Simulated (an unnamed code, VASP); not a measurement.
# Cross-check of RbBr between VASP and the unnamed code, part 2 of 2

Aim: how closely do two programs agree when they are given the same cell, functional and k mesh? The cell is taken from a series of VASP runs on this material, whose earlier steps may have relaxed, scaled or displaced it; both programs get it as it stands. Other levels of theory on this material are compared in a session of their own.

VASP 6.6.1 and the unnamed code.

So far. Step 2 (VASP: band structure, LDA): The run ends at a pressure of -1.32 GPa.

## (5) VASP: band structure, LDA, spin-orbit coupling

Level of this step: LDA, spin-orbit coupling; plane waves and PAW (Rb_sv, Br) (VASP).

Levels along a path test the potential and the projectors away from the mesh points.

INCAR reads:

```
SYSTEM = RbBr
PREC = Accurate
ENCUT = 350
EDIFF = 1E-06
NELM = 100
ISMEAR = 0
SIGMA = 0.03
LREAL = .FALSE.
ALGO = Normal
GGA = CA
LNONCOLLINEAR = .TRUE.
MAGMOM = 0 0 0 0 0 0
NBANDS = 28
GGA_COMPAT = .FALSE.
LASPH = .TRUE.
LSORBIT = .TRUE.
LORBIT = 11
LWAVE = .FALSE.
LCHARG = .FALSE.
KPAR = 4
```

POSCAR reads:

```
RbBr
1.0
    0.0000000000      3.4384000000      3.4384000000
    3.4384000000      0.0000000000      3.4384000000
    3.4384000000      3.4384000000      0.0000000000
Rb Br
1 1
Direct
    0.0000000000      0.0000000000      0.0000000000
    0.5000000000      0.5000000000      0.5000000000
```

KPOINTS reads:

```
Automatic mesh
0
Gamma
6 6 6
0 0 0
```

KPOINTS_OPT reads:

```
Line mode
10
Line-mode
Reciprocal
  0.00000000   0.00000000   0.00000000 GAMMA
  0.50000000   0.00000000   0.50000000 X

  0.50000000   0.00000000   0.50000000 X
  0.50000000   0.25000000   0.75000000 W

  0.50000000   0.25000000   0.75000000 W
  0.37500000   0.37500000   0.75000000 K

  0.37500000   0.37500000   0.75000000 K
  0.00000000   0.00000000   0.00000000 GAMMA

  0.00000000   0.00000000   0.00000000 GAMMA
  0.50000000   0.50000000   0.50000000 L

  0.50000000   0.50000000   0.50000000 L
  0.62500000   0.25000000   0.62500000 U

  0.62500000   0.25000000   0.62500000 U
  0.50000000   0.25000000   0.75000000 W

  0.50000000   0.25000000   0.75000000 W
  0.50000000   0.50000000   0.50000000 L

  0.50000000   0.50000000   0.50000000 L
  0.37500000   0.37500000   0.75000000 K

  0.62500000   0.25000000   0.62500000 U
  0.50000000   0.00000000   0.50000000 X
```

The projector-augmented-wave data sets are Rb_sv and Br (LDA family, release 64).

Run with:

```sh
> mpirun -np 4 vasp_ncl
```

Numbers of over 12 decimals in the logs are rounded to 6 here.

Log:

```text
[... set-up lines as in an earlier step ...]
 entering main loop
       N       E                     dE             d eps       ncg     rms          rms(c)
DAV:   1     0.765180990918E+02    0.76518E+02   -0.51567E+03   896   0.708E+02
DAV:   2    -0.914658565191E+00   -0.77433E+02   -0.73852E+02  1196   0.167E+02
DAV:   3    -0.686929362766E+01   -0.59546E+01   -0.59319E+01  1368   0.447E+01
DAV:   4    -0.698102361333E+01   -0.11173E+00   -0.11160E+00  1264   0.566E+00
[...]
DAV:  11    -0.674429650532E+01   -0.56233E-04   -0.28337E-05   988   0.332E-02    0.174E-02
DAV:  12    -0.674429841130E+01   -0.19060E-05   -0.74635E-07  1000   0.556E-03    0.295E-03
DAV:  13    -0.674429899187E+01   -0.58057E-06   -0.32130E-07   684   0.361E-03
   1 F= -.67442990E+01 E0= -.67442990E+01  d E =-.526876E-28  mag=    -0.0000     0.0000    -0.0000
 Start KPOINTS_OPT (optional k-point list driver)
k-point batch [1-16\100]
       N       E                     dE             ncg
DAV:   1    -0.116798794956E+04   -0.51740E+04      896
DAV:   2    -0.240937674672E+04   -0.12414E+04     1144
DAV:   3    -0.251548471850E+04   -0.10611E+03     1340
DAV:   4    -0.251737170111E+04   -0.18870E+01     1216
DAV:   5    -0.251741060060E+04   -0.38899E-01     1232
DAV:   6    -0.251741175940E+04   -0.11588E-02     1284
DAV:   7    -0.251741176739E+04   -0.79881E-05     1216
DAV:   8    -0.251741176746E+04   -0.65715E-07      856
[...]
k-point batch [97-100\100]
       N       E                     dE             ncg
DAV:   1     0.409088486345E+04   -0.18181E+04      224
DAV:   2     0.379388667423E+04   -0.29700E+03      288
DAV:   3     0.377035518567E+04   -0.23531E+02      336
DAV:   4     0.376998981119E+04   -0.36537E+00      316
DAV:   5     0.376998283423E+04   -0.69770E-02      316
DAV:   6     0.376998263179E+04   -0.20244E-03      340
DAV:   7     0.376998263078E+04   -0.10091E-05      312
DAV:   8     0.376998263077E+04   -0.10386E-07      236
```

OUTCAR, selected parts (step 5):

```text
  Total       -0.6703984     -0.6703984     -0.6703984      0.0000000     -0.0000000     -0.0000000
  in kB      -13.2112635    -13.2112635    -13.2112635      0.0000000     -0.0000000     -0.0000000
  external PRESSURE =     -13.2112635 kB  Pullay stress =       0.0000000 kB

 POSITION                                       TOTAL-FORCE (eV/Angst)
 -----------------------------------------------------------------------------------
      0.00000      0.00000      0.00000        -0.000000      0.000000     -0.000000
      3.43840      3.43840      3.43840         0.000000     -0.000000      0.000000
 -----------------------------------------------------------------------------------
    total drift:                                0.000000      0.000000      0.000000

  FREE ENERGIE OF THE ION-ELECTRON SYSTEM (eV)
  ---------------------------------------------------
  free  energy   TOTEN  =        -6.7442989919 eV

  energy  without entropy=       -6.7442989919  energy(sigma->0) =       -6.74429899

 magnetization (x)
# of ion       s       p       d       tot
------------------------------------------
    1       -0.000   0.000  -0.000  -0.000
    2       -0.000  -0.000  -0.000  -0.000
--------------------------------------------------
tot         -0.000  -0.000  -0.000  -0.000

 magnetization (y)
# of ion       s       p       d       tot
------------------------------------------
    1       -0.000  -0.000   0.000  -0.000
    2        0.000   0.000   0.000   0.000
--------------------------------------------------
tot         -0.000   0.000   0.000  -0.000

 magnetization (z)
# of ion       s       p       d       tot
------------------------------------------
    1        0.000   0.000   0.000   0.000
    2       -0.000   0.000  -0.000  -0.000
--------------------------------------------------
tot          0.000   0.000   0.000   0.000

[... 1 part as in an earlier step ...]

[... 2 further parts left out ...]
[key lines of the parts left out:]
E-fermi :  -1.6046
```

The run ends at a pressure of -1.32 GPa.

## (6) the unnamed code: band structure, LDA, spin-orbit coupling

The same cell, functional (in two slightly different forms), mesh and smearing now go to the unnamed code, which takes its cutoff from its data sets.

The cell is taken from a series of VASP runs on this material, whose earlier steps may have relaxed, scaled or displaced it; both programs get it as it stands.

input.yaml reads:

```yaml
crystal:
  lattice:
    - [0.0, 3.4384, 3.4384]
    - [3.4384, 0.0, 3.4384]
    - [3.4384, 3.4384, 0.0]
  atoms:
    - { symbol: Rb, position: [0.0, 0.0, 0.0] }
    - { symbol: Br, position: [0.5, 0.5, 0.5] }
hamiltonian:
  xc: lda
  pseudopotentials: { kind: paw_fr }
magnetization:
  noncollinear: true
  spin_orbit: true
kpoints:
  mp_grid: { grid: [6, 6, 6] }
  band_path:
    path:
      - [0.0, 0.0, 0.0]
      - [0.16667, 0.0, 0.16667]
      - [0.33333, 0.0, 0.33333]
      - [0.5, 0.0, 0.5]
      - [0.5, 0.08333, 0.58333]
      - [0.5, 0.19444, 0.69444]
      - [0.5, 0.25, 0.75]
      - [0.45833, 0.29167, 0.75]
      - [0.40278, 0.34722, 0.75]
      - [0.375, 0.375, 0.75]
      - [0.20833, 0.20833, 0.41667]
      - [0.08333, 0.08333, 0.16667]
      - [0.0, 0.0, 0.0]
      - [0.22222, 0.22222, 0.22222]
      - [0.38889, 0.38889, 0.38889]
      - [0.51389, 0.47222, 0.51389]
      - [0.55556, 0.38889, 0.55556]
      - [0.61111, 0.27778, 0.61111]
      - [0.61111, 0.25, 0.63889]
      - [0.56944, 0.25, 0.68056]
      - [0.51389, 0.25, 0.73611]
      - [0.5, 0.27778, 0.72222]
      - [0.5, 0.38889, 0.61111]
      - [0.5, 0.47222, 0.52778]
      - [0.48611, 0.48611, 0.52778]
      - [0.43056, 0.43056, 0.63889]
      - [0.38889, 0.38889, 0.72222]
      - [0.59722, 0.19444, 0.59722]
      - [0.55556, 0.11111, 0.55556]
      - [0.5, 0.0, 0.5]
    npoints: 1
scf:
  occupations: { method: gaussian, width: 0.03 }
  n_extra_bands: 14
output:
  forces: true
  stress: true
  eigenvalues: true
```

Run with:

```sh
> dft run input.yaml --threads 2 --pin off --max-ram 4608MiB --backend cpu --events-out ev --progress --plain --runs-dir out
```

Log:

```text
[...]
non-collinear run that drives no moment, with spin-orbit: no starting moment large enough to seed its density (crystal.atoms[].spin), no starting occupations that ask for one, no magnetisation constraint and no magnetic field, so the semilocal B_xc is pinned to zero
Crystal: 2 atoms, lattice volume = 81.302 Å³
Basis set: ecut = 420 eV, 1639 PW (Γ)
[...]
k-point 0: bands = [... 12 lower, 1.0267, 1.0267, 1.0267, 1.0267, 4.7873, 4.7873, 7.8951, 7.8951, ... 10 higher]
  k-point 1: bands = [... 12 lower, 0.7864, 0.7864, 0.9242, 0.9242, 5.4467, 5.4467, 7.7356, 7.7356, ... 10 higher]
  k-point 2: bands = [... 12 lower, 0.5045, 0.5045, 0.7338, 0.7338, 6.7131, 6.7131, 7.8490, 7.8490, ... 10 higher]
  k-point 15: bands = [... 12 lower, 0.5550, 0.5550, 0.6838, 0.6838, 6.8769, 6.8769, 8.3652, 8.3652, ... 10 higher]
[key lines of the parts left out:]
SCF converged after 7 iterations
Magnetization: |M| = 0.0000 μB,  M = (+0.0000, +0.0000, +0.0000) μB
Free energy (F): -5868.935625 eV
Fermi energy:    2.907062 eV
P = ⅓ Tr σ = -1.3418 GPa (-13.418 kbar)
```

Run time: 8.1 s. Hardware: 2 threads of Arm Neoverse V1, shared host; peak memory 0.44 GiB.

## (7) Differences

What differs besides the data sets and the points named for the pairs above, as far as they apply: spin-orbit coupling enters by fully relativistic files in the unnamed code and inside the spheres in VASP. Total energies have different zeros and are not compared.

Compared:

| quantity | unnamed code | VASP | difference |
| --- | --- | --- | --- |
| pressure (GPa) | -1.34 | -1.32 | -0.02 |
| gap over the path points (eV) | 3.761 | 3.772 | -0.011 |

Levels at points of the path, from each program's valence-band top (eV; 8 filled, then empty):

| k (reciprocal lattice) | unnamed code | VASP |
| --- | --- | --- |
| 0.000 0.000 0.000 | -8.32 -8.32 -0.51 -0.51 0.00 0.00 0.00 0.00 3.76 3.76 6.87 6.87 6.87 6.87 | -8.31 -8.31 -0.50 -0.50 0.00 0.00 0.00 0.00 3.77 3.77 6.86 6.86 6.86 6.86 |
| 0.167 0.000 0.167 | -8.31 -8.31 -0.75 -0.75 -0.26 -0.26 -0.06 -0.06 4.52 4.52 6.24 6.24 7.54 7.54 | -8.31 -8.31 -0.74 -0.74 -0.26 -0.26 -0.06 -0.06 4.53 4.53 6.23 6.23 7.54 7.54 |
| 0.333 0.000 0.333 | -8.38 -8.38 -0.90 -0.90 -0.39 -0.39 -0.14 -0.14 5.45 5.45 5.78 5.78 8.55 8.55 | -8.37 -8.37 -0.90 -0.90 -0.39 -0.39 -0.14 -0.14 5.44 5.44 5.79 5.79 8.54 8.54 |
| 0.500 0.000 0.500 | -8.40 -8.40 -0.79 -0.79 -0.39 -0.39 -0.17 -0.17 5.15 5.15 6.59 6.59 8.60 8.60 | -8.39 -8.39 -0.78 -0.78 -0.39 -0.39 -0.17 -0.17 5.14 5.14 6.59 6.59 8.61 8.61 |
| 0.500 0.083 0.583 | -8.39 -8.39 -0.80 -0.80 -0.42 -0.42 -0.23 -0.23 5.34 5.34 6.82 6.82 8.26 8.26 | -8.38 -8.38 -0.79 -0.79 -0.42 -0.42 -0.23 -0.23 5.33 5.33 6.83 6.83 8.27 8.27 |
| 0.500 0.194 0.694 | -8.36 -8.36 -0.86 -0.86 -0.47 -0.47 -0.38 -0.38 6.08 6.08 7.19 7.19 7.53 7.53 | -8.35 -8.35 -0.85 -0.85 -0.47 -0.47 -0.38 -0.38 6.08 6.08 7.19 7.19 7.53 7.53 |
| 0.500 0.250 0.750 | -8.35 -8.35 -0.88 -0.88 -0.47 -0.47 -0.41 -0.41 6.59 6.59 6.63 6.63 7.76 7.76 | -8.35 -8.35 -0.87 -0.87 -0.47 -0.47 -0.41 -0.41 6.59 6.59 6.63 6.63 7.76 7.76 |
| 0.458 0.292 0.750 | -8.36 -8.36 -0.88 -0.88 -0.48 -0.48 -0.39 -0.39 6.23 6.23 7.05 7.05 7.68 7.68 | -8.35 -8.35 -0.87 -0.87 -0.49 -0.49 -0.39 -0.39 6.22 6.22 7.05 7.05 7.68 7.68 |
| 0.403 0.347 0.750 | -8.37 -8.37 -0.88 -0.88 -0.51 -0.51 -0.35 -0.35 5.92 5.92 7.53 7.53 7.62 7.62 | -8.36 -8.36 -0.87 -0.87 -0.51 -0.51 -0.35 -0.35 5.91 5.91 7.54 7.54 7.62 7.62 |
| 0.375 0.375 0.750 | -8.37 -8.37 -0.88 -0.88 -0.51 -0.51 -0.34 -0.34 5.88 5.88 7.57 7.57 7.66 7.66 | -8.36 -8.36 -0.87 -0.87 -0.51 -0.51 -0.35 -0.35 5.87 5.87 7.58 7.58 7.67 7.67 |

Among the levels compared at these points, filled levels agree within 10 meV and empty ones within 17 meV. The unnamed code's pressure holds a Pulay correction of 0.01 GPa; VASP's holds none.

## (8) the unnamed code: dielectric response, LDA

The response to a field tests empty states and converges slowly with the mesh.

The cell is taken from a series of VASP runs on this material, whose earlier steps may have relaxed, scaled or displaced it; both programs get it as it stands.

input.yaml reads:

```yaml
crystal:
  lattice:
    - [0.0, 3.4384, 3.4384]
    - [3.4384, 0.0, 3.4384]
    - [3.4384, 3.4384, 0.0]
  atoms:
    - { symbol: Rb, position: [0.0, 0.0, 0.0] }
    - { symbol: Br, position: [0.5, 0.5, 0.5] }
hamiltonian:
  xc: lda
  pseudopotentials: { kind: paw }
kpoints:
  mp_grid: { grid: [8, 8, 8] }
scf:
  occupations: { method: fixed }
dielectric:
  method: response
```

Log:

```text
[...]
Crystal: 2 atoms, lattice volume = 81.302 Å³
Basis set: ecut = 420 eV, 1639 PW (Γ), exchange–correlation on 72×72×72 points (8 copies of the dense FFT grid, shifted against one another)
Bands: 12, of which v1, the nominal top of the filled ones, is band 8 counted from 1 (7 counted from 0)
Symmetry: 48 space group operations
k-points: 59 of 512 (irreducible under 8 space group operations, time reversal used)
[...]
Born effective charges Z* (e; rows j = field, columns β = displacement):
    site 0:
         1.15401    0.00000    0.00000
        -0.00000    1.15401   -0.00000
        -0.00000   -0.00000    1.15401
    site 1:
        -1.15401   -0.00000   -0.00000
         0.00000   -1.15401    0.00000
         0.00000    0.00000   -1.15401
  Z* charge neutrality: 4.514e-5 e pre-enforcement
  k-mesh period / interband length: 38.9 Å / 1.50 Å = 25.93 at k = (0.0000, 0.0000, 0.0000), direct gap 3.926 eV — 14 or more, which is no proof of convergence
[key lines of the parts left out:]
SCF converged after 7 iterations
Free energy (F): -5868.093672 eV
Fermi energy:    0.860859 eV
```

Elapsed: 8.9 s, on 2 threads; peak memory 0.42 GiB; 18 s of CPU time.

## (9) VASP: dielectric response, LDA

The same cell, functional (in two slightly different forms) and mesh now go to VASP, with its own data sets and cutoff.

INCAR reads:

```
SYSTEM = RbBr
PREC = Accurate
ENCUT = 350
EDIFF = 1E-08
NELM = 100
ISMEAR = 0
SIGMA = 0.01
LREAL = .FALSE.
ALGO = Normal
GGA = CA
NBANDS = 14
LORBIT = 11
LWAVE = .FALSE.
LCHARG = .FALSE.
KPAR = 4
LEPSILON = .TRUE.
LPEAD = .TRUE.
```

POSCAR is that of step 5.

KPOINTS reads:

```
Automatic mesh
0
Gamma
8 8 8
0 0 0
```

Run with:

```sh
> mpirun -np 4 vasp_std
```

Log:

```text
[... set-up lines as in an earlier step ...]
 entering main loop
       N       E                     dE             d eps       ncg     rms          rms(c)
DAV:   1     0.667779389286E+02    0.66778E+02   -0.52098E+03   812   0.705E+02
DAV:   2    -0.228597024791E+01   -0.69064E+02   -0.64873E+02  1120   0.152E+02
DAV:   3    -0.680556675950E+01   -0.45196E+01   -0.45051E+01  1080   0.397E+01
DAV:   4    -0.692500635854E+01   -0.11944E+00   -0.11941E+00  1134   0.640E+00
[...]
DAV:  11    -0.668826184972E+01   -0.15842E-05   -0.66808E-06  1064   0.140E-02    0.553E-03
DAV:  12    -0.668826181332E+01    0.36400E-07   -0.19498E-06   920   0.680E-03    0.151E-03
DAV:  13    -0.668826180796E+01    0.53594E-08   -0.54574E-08  1004   0.153E-03
   1 F= -.66882618E+01 E0= -.66882618E+01  d E =-.650933E-19
 Linear response reoptimize wavefunctions to high precision
DAV:   1    -0.668826180806E+01   -0.93678E-10   -0.21355E-08   944   0.792E-04
DAV:   2    -0.668826180813E+01   -0.72077E-10   -0.65092E-10   706   0.171E-04
 Linear response to external field (no local field effect), progress :
[...]
RMM:  15    -0.399269187990E+00    0.30862E-07    0.50915E-08  2010   0.676E-05    0.129E-05
RMM:  16    -0.399269195307E+00   -0.73169E-08    0.25100E-08  1728   0.639E-05    0.207E-06
 change of polarisation eV/A/(eV/A) component  2 :     0.040     0.721    -0.015
 dielectric tensor                  component  2 :     0.090     2.606    -0.033
 Linear response to external field, progress :
  Direction:   3
       N       E                     dE             d eps       ncg     rms          rms(c)
RMM:   1    -0.419338216496E+00   -0.41934E+00   -0.10000E+00  1673   0.280E+00
RMM:   2    -0.431539171809E+00   -0.12201E-01   -0.45685E-02  1785   0.710E-01    0.140E+00
RMM:   3    -0.380759646067E+00    0.50780E-01   -0.79555E-02  2639   0.122E+00    0.662E-01
RMM:   4    -0.386674814233E+00   -0.59152E-02   -0.52507E-02  3357   0.962E-01    0.165E-01
[...]
RMM:  13    -0.399268471012E+00    0.35147E-06   -0.90731E-09  3184   0.169E-04    0.492E-05
RMM:  14    -0.399268526471E+00   -0.55459E-07   -0.39463E-07  2654   0.101E-04    0.102E-05
RMM:  15    -0.399268451235E+00    0.75236E-07    0.20181E-07  2124   0.696E-05    0.363E-06
 change of polarisation eV/A/(eV/A) component  3 :    -0.001     0.021     0.721
 dielectric tensor                  component  3 :    -0.003     0.046     2.606
 Born effective charges drift removed
```

Hardware: 4 MPI ranks of Intel Xeon 6975P-C (Granite Rapids), shared host.

OUTCAR, selected parts (step 9):

```text
  Total       -0.6731888     -0.6731888     -0.6731888      0.0000000     -0.0000000      0.0000000
  in kB      -13.2662531    -13.2662531    -13.2662531      0.0000000     -0.0000000      0.0000000
  external PRESSURE =     -13.2662531 kB  Pullay stress =       0.0000000 kB

 POSITION                                       TOTAL-FORCE (eV/Angst)
 -----------------------------------------------------------------------------------
      0.00000      0.00000      0.00000         0.000000      0.000000     -0.000000
      3.43840      3.43840      3.43840        -0.000000     -0.000000      0.000000
 -----------------------------------------------------------------------------------
    total drift:                               -0.000000      0.000000      0.000000

 MACROSCOPIC STATIC DIELECTRIC TENSOR (including local field effects in DFT)
 ------------------------------------------------------
           2.605788     0.000000     0.000000
           0.000000     2.605788     0.000000
          -0.000000    -0.000000     2.605788
 ------------------------------------------------------

[... 1 part as in an earlier step ...]

[... 1 further part left out ...]
```

Energies printed during the response cycles are not total energies of the cell.

## (10) Side by side

Compared:

| quantity | unnamed code | VASP | difference |
| --- | --- | --- | --- |
| ε∞ xx | 2.60 | 2.61 | -0.04 % |
| ε∞ yy | 2.60 | 2.61 | -0.04 % |
| ε∞ zz | 2.60 | 2.61 | -0.04 % |
| Born charge of Rb1 (mean of the diagonal) (e) | 1.15 | 1.15 | 0.00 |
| Born charge of Br2 (mean of the diagonal) (e) | -1.15 | -1.15 | 0.00 |

## (11) Outcome

```json
{
 "difference in gap over the path points (band structure, LDA)": "-0.010 eV",
 "difference in gap over the path points (band structure, LDA, spin-orbit coupling)": "-0.011 eV",
 "difference in ε∞ xx (dielectric response, LDA)": "-0.038 %"
}
```

The difference in gap over the path points is -0.011 eV (band structure, LDA, spin-orbit coupling), within the 0.08 eV picked in this series as the mark of a large difference. 7 further runs of this series are not shown here. How closely two codes agree says nothing of how well the functional describes the real material.

[Lines on the potential files, build, host, timing and source positions are cut from VASP's logs without a mark.]

[Logs are printed without paths, hosts, clocks, repeated set-up lines and the standing remarks that a program may print on its own settings, such as how far it seeks lower states.]

[Hosts, paths, dates, database ids (printed as entryN), source tags and the programs' standing remarks are cut or masked in the printed files.]
